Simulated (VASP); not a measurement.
# Pb2Au (I4/mcm) in VASP: single point with r2SCAN

Aim: the single point of Pb2Au with r2SCAN.

All numbers are computed with VASP 6.6.1; they aren't measurements. Logs are shortened: lines on timing, memory, paths and dates and some standing lists are left out, and cuts for length are marked.

## 1. The cell of the first run

The structure is tetragonal, space group I4/mcm (No. 140). The conventional cell has a = 7.324 Å, b = 7.324 Å, c = 5.655 Å, α = 90.00°, β = 90.00°, γ = 90.00°. Within 4.1 Å of Pb (site symmetry m2m) lie 4 Au at 3.10 Å and 11 Pb at 3.27 to 3.90 Å. Au (site symmetry 422) has 2 Au at 2.83 Å and 8 Pb at 3.10 Å within 3.7 Å.

## 2. Single point, r2SCAN

The input, POSCAR:

```
Pb2Au
1.0
   -3.6620000000      3.6620000000      2.8275000000
    3.6620000000     -3.6620000000      2.8275000000
    3.6620000000      3.6620000000     -2.8275000000
Pb Au
4 2
Direct
    0.1580000000      0.6580000000      0.8160000000
    0.6580000000      0.8420000000      0.5000000000
    0.8420000000      0.3420000000      0.1840000000
    0.3420000000      0.1580000000      0.5000000000
    0.7500000000      0.7500000000      0.0000000000
    0.2500000000      0.2500000000      0.0000000000
```

The input, INCAR.step1:

```
ALGO = Normal ; EDIFF = 1E-4
ENCUT = 520 ; GGA = PE
ISMEAR = 0 ; LASPH = True
LCHARG = False ; LREAL = False
LWAVE = True ; NBANDS = 48
NELM = 60 ; PREC = Accurate
SIGMA = 0.1
```

The input, INCAR.step2:

```
ALGO = Normal ; EDIFF = 1E-6
ENCUT = 520 ; ISIF = 2
ISMEAR = 0 ; ISTART = 1
LASPH = True ; LCHARG = False
LMIXTAU = True ; LREAL = False
LWAVE = False ; METAGGA = R2SCAN
NBANDS = 48 ; NELM = 60
PREC = Accurate ; SIGMA = 0.1
```

The input, KPOINTS:

```
k-points
0
Gamma
  4 4 4
```

Potentials or basis: VASP PAW PBE potentials, release 64 (Pb_d, Au).

Command:

```
cat potpaw_PBE.64/Pb_d/POTCAR potpaw_PBE.64/Au/POTCAR > POTCAR
cp INCAR.step1 INCAR
mpirun -np 1 vasp_std > vasp.out
cp INCAR.step2 INCAR
mpirun -np 1 vasp_std > vasp.out
```

OUTCAR:

```text
EDIFF = 1E-6
   ENCUT = 520
   ISIF = 2
   ISMEAR = 0
   ISTART = 1
   LASPH = True
   LREAL = False
   METAGGA = R2SCAN
   NELM = 60
   PREC = Accurate

 ion  position               nearest neighbor table
   1  0.158  0.658  0.816-   5 3.10   6 3.10   5 3.10   6 3.10   3 3.27   3 3.41   3 3.41   4 3.65
                             2 3.65   2 3.65   4 3.65   4 3.90   2 3.90   2 3.90   4 3.90
   2  0.658  0.842  0.500-   6 3.10   5 3.10   5 3.10   6 3.10   4 3.27   4 3.41   4 3.41   3 3.65
                             1 3.65   1 3.65   3 3.65   1 3.90   3 3.90   1 3.90   3 3.90
   3  0.842  0.342  0.184-   5 3.10   6 3.10   5 3.10   6 3.10   1 3.27   1 3.41   1 3.41   2 3.65
                             4 3.65   4 3.65   2 3.65   2 3.90   4 3.90   4 3.90   2 3.90
   4  0.342  0.158  0.500-   5 3.10   6 3.10   6 3.10   5 3.10   2 3.27   2 3.41   2 3.41   1 3.65
                             1 3.65   3 3.65   3 3.65   1 3.90   3 3.90   3 3.90   1 3.90
   5  0.750  0.750  0.000-   6 2.83   6 2.83   1 3.10   2 3.10   3 3.10   4 3.10   2 3.10   4 3.10
                             1 3.10   3 3.10
   6  0.250  0.250  0.000-   5 2.83   5 2.83   1 3.10   3 3.10   4 3.10   3 3.10   4 3.10   1 3.10
                             2 3.10   2 3.10

  LATTYP: Found a body centered tetragonal cell.
 ALAT       =     7.3240000000
 C/A-ratio  =     0.7721190606

  Lattice vectors:

 A1 = (  -3.6620000000,   3.6620000000,   2.8275000000)
 A2 = (   3.6620000000,  -3.6620000000,   2.8275000000)
 A3 = (   3.6620000000,   3.6620000000,  -2.8275000000)

Analysis of symmetry for initial positions (statically):
=====================================================================
 Subroutine PRICEL returns:
 Original cell was already a primitive cell.

 Routine SETGRP: Setting up the symmetry group for a
 body centered tetragonal supercell.

 Subroutine GETGRP returns: Found 16 space group operations
 (whereof  8 operations were pure point group operations)
 out of a pool of 16 trial point group operations.

The static configuration has the point symmetry C_4h.
 The point group associated with its full space group is D_4h.

Analysis of symmetry for dynamics (positions and initial velocities):
=====================================================================
 Subroutine PRICEL returns:
 Original cell was already a primitive cell.

 Routine SETGRP: Setting up the symmetry group for a
 body centered tetragonal supercell.

 Subroutine GETGRP returns: Found 16 space group operations
 (whereof  8 operations were pure point group operations)
[... 103 lines left out ...]
   IBRION =     -1    ionic relax: 0-MD 1-quasi-New 2-CG
   NFREE  =      0    steps in history (QN), initial steepest desc. (CG)
   ISIF   =      2    stress and relaxation
   ISYM   =      2    0-nonsym 1-usesym 2-fastsym
   POTIM  = 0.5000    time-step for ionic-motion
   TEBEG  =    0.0;   TEEND  =   0.0 temperature during run
   PSTRESS=    0.0 pullay stress
   NELECT =      78.0000    total number of electrons
   NUPDOWN=      -1.0000    fix difference up-down
   EMIN   =  10.00;   EMAX   =-10.00  energy-range for DOS
   EFERMI =   0.00;   METHOD = LEGACY
   ISMEAR =     0;   SIGMA  =   0.10  broadening in eV -4-tet -1-fermi 0-gaus
   EFERMI_NEDOS =   21; number of points for ismear=-14 and -15
   IALGO  =     38    algorithm
   IMIX   =      4    mixing-type and parameters
     AMIX     =   0.40;   BMIX     =  1.00
     AMIX_MAG =   1.60;   BMIX_MAG =  1.00
  volume/ion in A,a.u.               =      25.28       170.59
  Fermi-wavevector in a.u.,A,eV,Ry     =   1.311616  2.478594 23.406588  1.720336
  Thomas-Fermi vector in A             =   2.442065
   LORBIT       =      0    0 simple, 1 ext, 2 COOP (PROOUT), +10 PAW based schemes
   METAGGA = R2SCAN    functional components
   LHFCALC =     F    Hartree Fock is set to
   AEXX    =    0.0000 exact exchange contribution
   IVDW    =     0    specifies the selected vdW correction
   LEPSILON=     F    determine dielectric tensor
   LRPA    =     F    only Hartree local field effects (RPA)
 non-spin polarized calculation
 Gauss-broadening in eV      SIGMA  =   0.10
  energy-cutoff  :      520.00
  volume of cell :      151.67
 maximum number of plane-waves:      4126
 NGX is ok and might be reduce to    48
   NGX = 21   NGY = 21   NGZ = 21

 number of electron      77.9999998 magnetization

 Free energy of the ion-electron system (eV)
  ---------------------------------------------------
  ext. energy  EPLUGINS =         0.00000000
  ---------------------------------------------------
  free energy    TOTEN  =      -326.77496557 eV

  energy without entropy =     -326.75624656  energy(sigma->0) =     -326.76560606

 E-fermi :   8.0709     XC(G=0): -11.6357

 val. band max:        8.0686919151   @ k =   0.5000   0.5000   0.2500
 cond. band min:       8.1115873916   @ k =   0.5000   0.2500   0.0000
 fundamental gap:      0.0428954764
 Fermi energy:         8.0709478996

 k-point     1 :       0.0000    0.0000    0.0000
  band No.  band energies     occupation
      1      -9.7717      2.00000
      2      -9.7433      2.00000
      3      -9.7137      2.00000
      4      -9.7137      2.00000
      5      -9.7039      2.00000
      6      -9.6725      2.00000
[... 652 lines left out ...]
     47      12.9253      0.00000
     48      13.6215      0.00000

------------------------ aborting loop because EDIFF is reached ----------------------------------------

  FORCE on cell =-STRESS in cart. coord.  units (eV):
  Direction    XX          YY          ZZ          XY          YZ          ZX
  --------------------------------------------------------------------------------------
  -------------------------------------------------------------------------------------
  Total        2.1184713      2.1184713      2.5880451      0.0000000      0.0000000     -0.0000000
  in kB       22.3786494     22.3786494     27.3390326      0.0000000      0.0000000     -0.0000000
  external PRESSURE =      24.0321105 kB  Pullay stress =       0.0000000 kB

 VOLUME and BASIS-vectors are now :
 -----------------------------------------------------------------------------
  energy-cutoff  :      520.00
  volume of cell :      151.67
      direct lattice vectors                 reciprocal lattice vectors
    -3.662000000  3.662000000  2.827500000     0.000000000  0.136537411  0.176834660
     3.662000000 -3.662000000  2.827500000     0.136537411  0.000000000  0.176834660
     3.662000000  3.662000000 -2.827500000     0.136537411  0.136537411  0.000000000

 POSITION                                       TOTAL-FORCE (eV/Angst)
 -----------------------------------------------------------------------------------
      4.81919      1.15719      0.00000         0.008711      0.008711     -0.000000
      2.50481      1.15719      2.82750        -0.008711      0.008711      0.000000
     -1.15719      2.50481      2.82750        -0.008711     -0.008711      0.000000
      1.15719      2.50481      0.00000         0.008711     -0.008711      0.000000
      0.00000      0.00000      4.24125        -0.000000     -0.000000      0.000000
      0.00000      0.00000      1.41375        -0.000000     -0.000000      0.000000
 -----------------------------------------------------------------------------------
    total drift:                               -0.000000      0.000000     -0.000000

  FREE ENERGIE OF THE ION-ELECTRON SYSTEM (eV)
  ---------------------------------------------------
  free  energy   TOTEN  =      -326.7749655660 eV

  energy  without entropy=     -326.7562465639  energy(sigma->0) =     -326.76560606
```

Wall time 6 min (1 thread of AMD EPYC 7R13 (Zen 3), shared host); peak memory 0.36 GiB.

What came out:

```
Free energy            : -326.7750 eV
Pressure               : 2.4 GPa
Largest force          : 0.012 eV/Å
Band gap on the k mesh : zero (bands 39 and 40 overlap by 2.97 eV)
```

Forces on the atoms (eV/Å):
```
Pb   0.009  0.009  0.000
Pb  -0.009  0.009  0.000
Pb  -0.009 -0.009  0.000
Pb   0.009 -0.009  0.000
Au   0.000  0.000  0.000
Au   0.000  0.000  0.000
```

Caveat: the PAW data sets were made with another functional, which shifts forces and pressure a little; spin-orbit coupling is left out, which moves the levels of the heavy elements.

The gap in the log of VASP goes by the Fermi energy; the results here count the filled bands.